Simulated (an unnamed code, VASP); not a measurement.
## RuS2 (Pa-3) in two plane-wave programs

One calculation is typed for both programs; each brings its own data sets. How far apart do they land? The cell is taken from a series of runs on this material, whose earlier steps may have relaxed, scaled, displaced or heated it; both programs get it as it stands.

Calculated with the unnamed code; plane waves, with VASP 6.6.1 beside it; PBEsol.

## (1) Set-up

The structure is cubic, space group Pa-3 (No. 205). The conventional cell has a = 5.581 Å, b = 5.581 Å, c = 5.581 Å, α = 90.00°, β = 90.00°, γ = 90.00°. Nearest to Ru lie 6 S at 2.34 Å. Nearest to S lie 1 S at 2.20 Å and 3 Ru at 2.34 Å. Farther neighbours and most contacts between anions are not listed.

## (2) the unnamed code: single point, PBEsol, pair 1

The unnamed code runs on its PAW soft_1 files.

A single point takes one fixed geometry, so differences don't come from the geometry; what else differs is listed under the comparison.

input.yaml reads:

```yaml
crystal:
  lattice:
    - [0.0, 5.5808281292, 5.5808281292]
    - [5.5808281292, 0.0, 5.5808281292]
    - [5.5808281292, 5.5808281292, 0.0]
  atoms:
    - { symbol: Ru, position: [0.0, 0.5, 0.5] }
    - { symbol: Ru, position: [0.5, 0.0, 0.0] }
    - { symbol: Ru, position: [0.0, 0.0, 0.5] }
    - { symbol: Ru, position: [0.5, 0.5, 0.0] }
    - { symbol: Ru, position: [0.0, 0.5, 0.0] }
    - { symbol: Ru, position: [0.5, 0.0, 0.5] }
    - { symbol: Ru, position: [0.0, 0.0, 0.0] }
    - { symbol: Ru, position: [0.5, 0.5, 0.5] }
    - { symbol: S, position: [0.3068608433, 0.5794174701, 0.8068608433] }
    - { symbol: S, position: [0.8068608433, 0.0794174701, 0.3068608433] }
    - { symbol: S, position: [0.0794174701, 0.3068608433, 0.8068608433] }
    - { symbol: S, position: [0.5794174701, 0.8068608433, 0.3068608433] }
    - { symbol: S, position: [0.3068608433, 0.8068608433, 0.0794174701] }
    - { symbol: S, position: [0.8068608433, 0.3068608433, 0.5794174701] }
    - { symbol: S, position: [0.3068608433, 0.3068608433, 0.3068608433] }
    - { symbol: S, position: [0.8068608433, 0.8068608433, 0.8068608433] }
    - { symbol: S, position: [0.1931391567, 0.1931391567, 0.1931391567] }
    - { symbol: S, position: [0.6931391567, 0.6931391567, 0.6931391567] }
    - { symbol: S, position: [0.1931391567, 0.6931391567, 0.4205825299] }
    - { symbol: S, position: [0.6931391567, 0.1931391567, 0.9205825299] }
    - { symbol: S, position: [0.4205825299, 0.1931391567, 0.6931391567] }
    - { symbol: S, position: [0.9205825299, 0.6931391567, 0.1931391567] }
    - { symbol: S, position: [0.1931391567, 0.9205825299, 0.6931391567] }
    - { symbol: S, position: [0.6931391567, 0.4205825299, 0.1931391567] }
basis:
  ecutwfc: 420
  xc_grid: 2
hamiltonian:
  xc: pbesol
  pseudopotentials: { kind: paw, paw: { folder: soft_1 }, xc_functional: pbe }
kpoints:
  mp_grid: { grid: [1, 1, 1] }
scf:
  occupations: { method: fermi_dirac, width: 0.01 }
  max_iter: 80
```

The run is started by

```
$ dft run input.yaml --threads 4 --pin off --max-ram 15073MiB --backend cpu --events-out ev --progress --plain --runs-dir out
```

Numbers of over 12 decimals in the logs are rounded to 6 here.

Log:

```text
Engine: dft, aarch64-unknown-linux-gnu
Pseudopotentials: kind: paw
Pseudopotential: Ru, paw, valence charge 16, recommended cutoff 420 eV (normal), soft_1/Ru.paw
Pseudopotential: S, paw, valence charge 6, recommended cutoff 420 eV (normal), soft_1/S.paw
Functional definition: PBEsol
  exchange = pbesol_x
  correlation = pbesol_c
Crystal: 24 atoms, lattice volume = 347.637 Å³
Basis set: ecut = 420 eV, 6855 PW (Γ), exchange–correlation on 108×108×108 points (8 copies of the dense FFT grid, shifted against one another)
Bands: 136, of which v1, the nominal top of the filled ones, is band 112 counted from 1 (111 counted from 0)
Symmetry: 48 space group operations
Space group: Pa-3 (ITA 205), of the structure as read, at distance tolerance 7.0e-5 Å
k-points: 1
Non-local potential: Ru, projectors of the file, l = 0: 3, l = 1: 2, l = 2: 2, l = 3: 1
Non-local potential: S, projectors of the file, l = 0: 2, l = 1: 2, l = 2: 1
PAW form: soft (Blöchl's): semilocal exchange-correlation on the pseudo side does not see the compensation charge
PAW frozen core: Ru, regenerated for the run's functional, and the local potential with it (the file was generated under x = pbe(κ = 0.804, μ = 0.219515), c = pbe(β = 0.066725))
PAW frozen core: S, regenerated for the run's functional, and the local potential with it (the file was generated under x = pbe(κ = 0.804, μ = 0.219515), c = pbe(β = 0.066725))
PAW one-centre angular grid: Ru, 590 points (default); XC on 64 Gauss nodes
PAW one-centre angular grid: S, 110 points (default); XC on 64 Gauss nodes
Initial density: superposition of atomic densities (chi_scale 0.1, normalization cell, long waves kept (reshape's long-wave potential 0.00 eV rms))
Initial wavefunctions: pseudopotential atomic-orbital guess
Functional: x = pbesol(κ = 0.804, μ = 0.123457), c = pbesol(β = 0.046)
SCF iter   1: F=—  HF=-60715.431443 eV  |F-HF|=—  |Δ(HF+E_count)|=         —  Δρ=6.85e-2  dr2=7.60e0  ethr=3.10e-3  ⟨swp⟩=7.0  Hψ=633  notcnv=0
preconditioner: auto → Resta (q_TF=auto, 2.536 Å⁻¹)  ε∞=9.2  [insulator: Δε(μ)=0.977 eV  Ē_g=8.783 eV  σ=0.010 eV  W_gap=1.00  n_scr=112 (ndim 8)  ℏωp=25.2 eV  f_vac=0.000  D(μ)=0.00/eV (n_scr^D=0)  ε∞_Penn≈9.2]
SCF iter   2: F=—  HF=-60713.683708 eV  |F-HF|=—  |Δ(HF+E_count)|=    1.75e0  Δρ=3.80e-2  dr2=2.50e0  ethr=3.10e-3  ⟨swp⟩=2.0  Hψ=161  notcnv=0  defer=16
SCF iter   3: F=—  HF=-60712.973158 eV  |F-HF|=—  |Δ(HF+E_count)|=   7.11e-1  Δρ=3.61e-3  dr2=4.62e-2  ethr=1.12e-3  ⟨swp⟩=3.0  Hψ=282  notcnv=0  defer=19
SCF iter   4: F=—  HF=-60712.969676 eV  |F-HF|=—  |Δ(HF+E_count)|=   3.48e-3  Δρ=1.42e-3  dr2=5.51e-3  ethr=2.06e-5  ⟨swp⟩=3.0  Hψ=260  notcnv=0  defer=13
automatic band count: iteration 4 solves 130 bands in place of 136: the levels show a gap, and the empty bands left out lie too high to hold charge; the band table lists the bands solved (type scf.n_extra_bands for more)
SCF iter   5: F=—  HF=-60712.968644 eV  |F-HF|=—  |Δ(HF+E_count)|=   1.03e-3  Δρ=3.60e-4  dr2=5.26e-4  ethr=2.46e-6  ⟨swp⟩=2.0  Hψ=226  notcnv=0  defer=13
SCF iter   6: F=—  HF=-60712.968590 eV  |F-HF|=—  |Δ(HF+E_count)|=   5.40e-5  Δρ=7.50e-5  dr2=2.01e-5  ethr=2.35e-7  ⟨swp⟩=2.0  Hψ=181  notcnv=0  defer=13
SCF iter   7: F=—  HF=-60712.968622 eV  |F-HF|=—  |Δ(HF+E_count)|=   3.23e-5  Δρ=1.58e-5  dr2=9.13e-7  ethr=8.97e-9  ⟨swp⟩=2.0  Hψ=221  notcnv=0  defer=13
SCF iter   8: F=-60712.968622 eV  HF=-60712.968622 eV  |F-HF|=8.44e-8  |Δ(HF+E_count)|=   5.58e-8  Δρ=5.17e-6  dr2=1.04e-7  ethr=1.55e-10  ⟨swp⟩=3.0  Hψ=306  notcnv=0
SCF 1 converged in 8 iterations: F = -60712.968622 eV  dr2 = 1.04e-7
  greatest PAW one-centre occupation: 1.000 electrons in one spin orbital (limit 2), on the Ru atom at site 7 (counted from 0), in its partial waves of l = 0
SCF converged after 8 iterations
Free energy (F): -60712.968622 eV
Harris-Foulkes:  -60712.968622 eV  (|F-HF|=8.44e-8)
Internal energy: -60712.968622 eV  (E = F + TS)
E sigma→0 (E₀):  -60712.968622 eV
Fermi energy:    13.593181 eV
--- Per-component energies (eV) ---
  E_band       = -976.822753
  E_kinetic    = 5409.562202
  E_local      = -16298.172242  (includes V_loc(G=0)·N_el)
  E_nonlocal   = 3870.017157
  E_hartree    = 5782.412178
  E_xc         = -2777.703885
  E_vxc        = -3061.202703  (∫ρ·V_xc dr)
  E_paw        = -37003.631102  (= ΣΔE_a)
  E_vpaw       = -2461.811025  (= ΣTr[D̂ρ^β])
  E_aug_tail   = 0.004944  (compensation charges beyond the density's cutoff)
  E_ewald      = -19698.475438
  E_core_change = 3.017564  (= ΣΔE_core)
  E_smearing   = -0.000000  (= −TS)
  E_closure    = 0.000000  (closes the sum)
  Σ components = -60712.968622   (vs F -60712.968622, Δ=0.00e0)
```

Elapsed: 1.6 s, on 4 threads of Arm Neoverse V1, shared host; peak memory 0.47 GiB.

## (3) VASP: single point, PBEsol, pair 1

The same cell, functional, mesh and smearing now go to VASP, with its own data sets.

Lines of VASP's logs that name or quote its potential files are left out.

INCAR reads:

```
SYSTEM = RuS2
PREC = Accurate
ENCUT = 400
EDIFF = 1E-06
NELM = 120
ISMEAR = -1
SIGMA = 0.01
LREAL = .FALSE.
ALGO = Normal
GGA = PS
NBANDS = 128
LASPH = .TRUE.
LORBIT = 11
LWAVE = .FALSE.
LCHARG = .FALSE.
ISIF = 2
GGA_COMPAT = .FALSE.
EFERMI = MIDGAP
```

POSCAR reads:

```
RuS2
1.0
    0.0000000000      5.5808281292      5.5808281292
    5.5808281292      0.0000000000      5.5808281292
    5.5808281292      5.5808281292      0.0000000000
Ru S
8 16
Direct
    0.0000000000      0.5000000000      0.5000000000
    0.5000000000      0.0000000000      0.0000000000
    0.0000000000      0.0000000000      0.5000000000
    0.5000000000      0.5000000000      0.0000000000
    0.0000000000      0.5000000000      0.0000000000
    0.5000000000      0.0000000000      0.5000000000
    0.0000000000      0.0000000000      0.0000000000
    0.5000000000      0.5000000000      0.5000000000
    0.3068608433      0.5794174701      0.8068608433
    0.8068608433      0.0794174701      0.3068608433
    0.0794174701      0.3068608433      0.8068608433
    0.5794174701      0.8068608433      0.3068608433
    0.3068608433      0.8068608433      0.0794174701
    0.8068608433      0.3068608433      0.5794174701
    0.3068608433      0.3068608433      0.3068608433
    0.8068608433      0.8068608433      0.8068608433
    0.1931391567      0.1931391567      0.1931391567
    0.6931391567      0.6931391567      0.6931391567
    0.1931391567      0.6931391567      0.4205825299
    0.6931391567      0.1931391567      0.9205825299
    0.4205825299      0.1931391567      0.6931391567
    0.9205825299      0.6931391567      0.1931391567
    0.1931391567      0.9205825299      0.6931391567
    0.6931391567      0.4205825299      0.1931391567
```

KPOINTS reads:

```
Automatic mesh
0
Gamma
1 1 1
0 0 0
```

Potentials, in the order of the species: Ru_pv and S (PBE family, release 64).

The run is started by

```
$ mpirun -np 4 vasp_gam
```

Log:

```text
[banner, memory and clock lines left out]
running    4 mpi-ranks, on    1 nodes
 distrk:  each k-point on    4 cores,    1 groups
 distr:  one band on    1 cores,    4 groups

 POSCAR found type information on POSCAR RuS
 POSCAR found :  2 types and      24 ions
|                                                                             |
|               ----> ADVICE to this user running VASP <----                  |
|                                                                             |
|     You have a (more or less) 'large supercell' and for larger cells it     |
|     might be more efficient to use real-space projection operators.         |
|     Therefore, try LREAL= Auto in the INCAR file.                           |
|     Mind: For very accurate calculation, you might also keep the            |
|     reciprocal projection scheme (i.e. LREAL=.FALSE.).                      |
|                                                                             |

|                                                                             |
|               ----> ADVICE to this user running VASP <----                  |
|                                                                             |
|     You enforced a specific xc type in the INCAR file but a different       |
|     [... a line on the potential file left out ...]
|     I HOPE YOU KNOW WHAT YOU ARE DOING!                                     |
|                                                                             |

 LDA part: xc-table for (Slater+PW92), standard interpolation
 POSCAR, INCAR and KPOINTS ok, starting setup
 FFT: planning ... GRIDC
 FFT: planning ... GRID_SOFT
 FFT: planning ... GRID
 WAVECAR not read
 entering main loop
       N       E                     dE             d eps       ncg     rms          rms(c)
DAV:   1     0.232260669481E+04    0.23226E+04   -0.10986E+05   288   0.136E+03
DAV:   2     0.665267758662E+02   -0.22561E+04   -0.21243E+04   296   0.417E+02
DAV:   3    -0.168431541983E+03   -0.23496E+03   -0.21620E+03   312   0.121E+02
DAV:   4    -0.177881306458E+03   -0.94498E+01   -0.93614E+01   296   0.225E+01
DAV:   5    -0.178060965992E+03   -0.17966E+00   -0.17959E+00   304   0.353E+00    0.551E+01
DAV:   6    -0.174481856073E+03    0.35791E+01   -0.17026E+01   264   0.154E+01    0.225E+01
DAV:   7    -0.173840758234E+03    0.64110E+00   -0.38936E+00   272   0.700E+00    0.139E+01
DAV:   8    -0.173541785285E+03    0.29897E+00   -0.11362E+00   264   0.408E+00    0.666E-01
DAV:   9    -0.173540930619E+03    0.85467E-03   -0.47501E-02   296   0.603E-01    0.395E-01
DAV:  10    -0.173540586758E+03    0.34386E-03   -0.44108E-03   264   0.229E-01    0.158E-01
DAV:  11    -0.173540495719E+03    0.91039E-04   -0.67588E-04   280   0.772E-02    0.416E-02
DAV:  12    -0.173540497690E+03   -0.19714E-05   -0.83659E-05   264   0.248E-02    0.346E-02
DAV:  13    -0.173540498223E+03   -0.53241E-06   -0.69430E-06   272   0.710E-03
   1 F= -.17354050E+03 E0= -.17354050E+03  d E =-.334594E-16
```

Hardware: 4 MPI ranks of Intel Xeon 6975P-C (Granite Rapids), shared host.

OUTCAR, selected parts (step 3):

```text
ion  position               nearest neighbor table
   1  0.000  0.500  0.500-  11 2.34  14 2.34  15 2.34  18 2.34  19 2.34  22 2.34
   2  0.500  0.000  0.000-  12 2.34  13 2.34  16 2.34  17 2.34  20 2.34  21 2.34
   3  0.000  0.000  0.500-  10 2.34  14 2.34  16 2.34  17 2.34  19 2.34  23 2.34
   4  0.500  0.500  0.000-   9 2.34  13 2.34  15 2.34  18 2.34  20 2.34  24 2.34
   5  0.000  0.500  0.000-   9 2.34  11 2.34  16 2.34  17 2.34  22 2.34  24 2.34
   6  0.500  0.000  0.500-  10 2.34  12 2.34  15 2.34  18 2.34  21 2.34  23 2.34
   7  0.000  0.000  0.000-  10 2.34  11 2.34  13 2.34  20 2.34  22 2.34  23 2.34
   8  0.500  0.500  0.500-   9 2.34  12 2.34  14 2.34  19 2.34  21 2.34  24 2.34
   9  0.307  0.579  0.807-  23 2.20   5 2.34   8 2.34   4 2.34
  10  0.807  0.079  0.307-  24 2.20   6 2.34   7 2.34   3 2.34
  11  0.079  0.307  0.807-  21 2.20   5 2.34   7 2.34   1 2.34
  12  0.579  0.807  0.307-  22 2.20   6 2.34   8 2.34   2 2.34
  13  0.307  0.807  0.079-  19 2.20   4 2.34   7 2.34   2 2.34
  14  0.807  0.307  0.579-  20 2.20   3 2.34   8 2.34   1 2.34
  15  0.307  0.307  0.307-  17 2.20   4 2.34   6 2.34   1 2.34
  16  0.807  0.807  0.807-  18 2.20   3 2.34   5 2.34   2 2.34
  17  0.193  0.193  0.193-  15 2.20   3 2.34   5 2.34   2 2.34
  18  0.693  0.693  0.693-  16 2.20   4 2.34   6 2.34   1 2.34
  19  0.193  0.693  0.421-  13 2.20   3 2.34   8 2.34   1 2.34
  20  0.693  0.193  0.921-  14 2.20   4 2.34   7 2.34   2 2.34
  21  0.421  0.193  0.693-  11 2.20   6 2.34   8 2.34   2 2.34
  22  0.921  0.693  0.193-  12 2.20   5 2.34   7 2.34   1 2.34
  23  0.193  0.921  0.693-   9 2.20   6 2.34   7 2.34   3 2.34
  24  0.693  0.421  0.193-  10 2.20   5 2.34   8 2.34   4 2.34

  LATTYP: Found a face centered cubic cell.
 ALAT       =    11.1616562584

 Subroutine GETGRP returns: Found 24 space group operations
 (whereof  6 operations were pure point group operations)

The static configuration has the point symmetry S_6 .
 The point group associated with its full space group is T_h .

 Found      1 irreducible k-points:

   k-points           NKPTS =      1   k-points in BZ     NKDIM =      1   number of bands    NBANDS=    128

   dimension x,y,z NGX =    54 NGY =   54 NGZ =   54
   dimension x,y,z NGXF=   108 NGYF=  108 NGZF=  108

   ENCUT  =  400.0 eV  29.40 Ry    5.42 a.u.  12.87 12.87 12.87*2*pi/ulx,y,z

   NELECT =     208.0000    total number of electrons

 k-points in reciprocal lattice and weights: Automatic mesh
   0.00000000  0.00000000  0.00000000       1.000

 average (electrostatic) potential at core
       1 -69.6348       2 -69.6348       3 -69.6348       4 -69.6348       5 -69.6348
       6 -69.6348       7 -69.6348       8 -69.6348       9 -83.2207      10 -83.2207
      11 -83.2207      12 -83.2207      13 -83.2207      14 -83.2207      15 -83.2207
      16 -83.2207      17 -83.2207      18 -83.2207      19 -83.2207      20 -83.2207
      21 -83.2207      22 -83.2207      23 -83.2207      24 -83.2207

 E-fermi :   9.1870

 k-point     1 :       0.0000    0.0000    0.0000
  band No.  band energies     occupation
    ...
    100       8.4209      2.00000
    101       8.5145      2.00000
    102       8.5145      2.00000
    103       8.5145      2.00000
    104       8.8104      2.00000
    105       9.5635      0.00000
    106      11.4106      0.00000
    107      11.4106      0.00000
    108      11.4106      0.00000
    109      11.4106      0.00000
    ...

  Total      -14.5672030    -14.5672030    -14.5672030      0.0000000      0.0000000      0.0000000
  in kB      -67.1368275    -67.1368275    -67.1368275      0.0000000      0.0000000      0.0000000
  external PRESSURE =     -67.1368275 kB  Pullay stress =       0.0000000 kB

  energy-cutoff  :      400.00
  volume of cell :      347.64
      direct lattice vectors                 reciprocal lattice vectors
     0.000000000  5.580828129  5.580828129    -0.089592438  0.089592438  0.089592438
     5.580828129  0.000000000  5.580828129     0.089592438 -0.089592438  0.089592438
     5.580828129  5.580828129  0.000000000     0.089592438  0.089592438 -0.089592438

 POSITION                                       TOTAL-FORCE (eV/Angst)
 -----------------------------------------------------------------------------------
      5.58083      2.79041      2.79041        -0.000000      0.000000     -0.000000
      0.00000      2.79041      2.79041        -0.000000      0.000000     -0.000000
      2.79041      2.79041      0.00000        -0.000000      0.000000     -0.000000
      2.79041      2.79041      5.58083        -0.000000      0.000000     -0.000000
      2.79041      0.00000      2.79041        -0.000000      0.000000     -0.000000
      2.79041      5.58083      2.79041        -0.000000      0.000000     -0.000000
      0.00000      0.00000      0.00000        -0.000000      0.000000     -0.000000
      5.58083      5.58083      5.58083        -0.000000      0.000000     -0.000000
      7.73658      6.21549      4.94617         0.253561     -0.253561      0.253561
      2.15575      6.21549      4.94617         0.253561     -0.253561      0.253561
      6.21549      4.94617      2.15575        -0.253561      0.253561      0.253561
      6.21549      4.94617      7.73658        -0.253561      0.253561      0.253561
      4.94617      2.15575      6.21549         0.253561      0.253561     -0.253561
      4.94617      7.73658      6.21549         0.253561      0.253561     -0.253561
      3.42508      3.42508      3.42508        -0.253561     -0.253561     -0.253561
      9.00590      9.00590      9.00590        -0.253561     -0.253561     -0.253561
      2.15575      2.15575      2.15575         0.253561      0.253561      0.253561
      7.73658      7.73658      7.73658         0.253561      0.253561      0.253561
      6.21549      3.42508      4.94617        -0.253561     -0.253561      0.253561
      6.21549      9.00590      4.94617        -0.253561     -0.253561      0.253561
      4.94617      6.21549      3.42508         0.253561     -0.253561     -0.253561
      4.94617      6.21549      9.00590         0.253561     -0.253561     -0.253561
      9.00590      4.94617      6.21549        -0.253561      0.253561     -0.253561
      3.42508      4.94617      6.21549        -0.253561      0.253561     -0.253561
 -----------------------------------------------------------------------------------
    total drift:                               -0.000000      0.000000     -0.000000

  FREE ENERGIE OF THE ION-ELECTRON SYSTEM (eV)
  ---------------------------------------------------
  free  energy   TOTEN  =      -173.5404982228 eV

  energy  without entropy=     -173.5404982228  energy(sigma->0) =     -173.54049822

 total charge
# of ion       s       p       d       tot
------------------------------------------
    1        0.343   6.324   6.143  12.810
    2        0.343   6.324   6.143  12.810
    3        0.343   6.324   6.143  12.810
    4        0.343   6.324   6.143  12.810
    5        0.343   6.324   6.143  12.810
    6        0.343   6.324   6.143  12.810
    7        0.343   6.324   6.143  12.810
    8        0.343   6.324   6.143  12.810
    9        1.333   2.266   0.000   3.598
   10        1.333   2.266   0.000   3.598
   11        1.333   2.266   0.000   3.598
   12        1.333   2.266   0.000   3.598
   13        1.333   2.266   0.000   3.598
   14        1.333   2.266   0.000   3.598
   15        1.333   2.266   0.000   3.598
   16        1.333   2.266   0.000   3.598
   17        1.333   2.266   0.000   3.598
   18        1.333   2.266   0.000   3.598
   19        1.333   2.266   0.000   3.598
   20        1.333   2.266   0.000   3.598
   21        1.333   2.266   0.000   3.598
   22        1.333   2.266   0.000   3.598
   23        1.333   2.266   0.000   3.598
   24        1.333   2.266   0.000   3.598
--------------------------------------------------
tot         24.067  86.844  49.145 160.056
```

This run has no spin polarisation, so a moment on Ru, if there is one, isn't seen.

## (4) Comparison

Known differences besides the potentials themselves: the data sets hold 224 valence electrons in the unnamed code (on its PAW soft_1 files) and 208 in VASP; the cutoff is 420 eV in the unnamed code and 400 eV in VASP; the unnamed code makes its cores anew for this functional, VASP keeps those of its PBE data sets. Total energies have different zeros and are not compared.

Compared:

```csv
quantity,unnamed code,VASP,difference
gap on the k mesh (eV),0.756,0.753,+0.003
```

A gap on the mesh is an upper bound, since the band edges may lie between its points.

(Continued in part 2 of 2.)

[Lines on the potential files, build, host, timing and source positions are cut from VASP's logs without a mark.]

[Logs are printed without paths, hosts, clocks, repeated set-up lines and the standing remarks that a program may print on its own settings, such as how far it seeks lower states.]

[Hosts, paths, dates, database ids (printed as entryN), source tags and the programs' standing remarks are cut or masked in the printed files.]

[VASP runs that did not converge can be left out without a line of their own.]
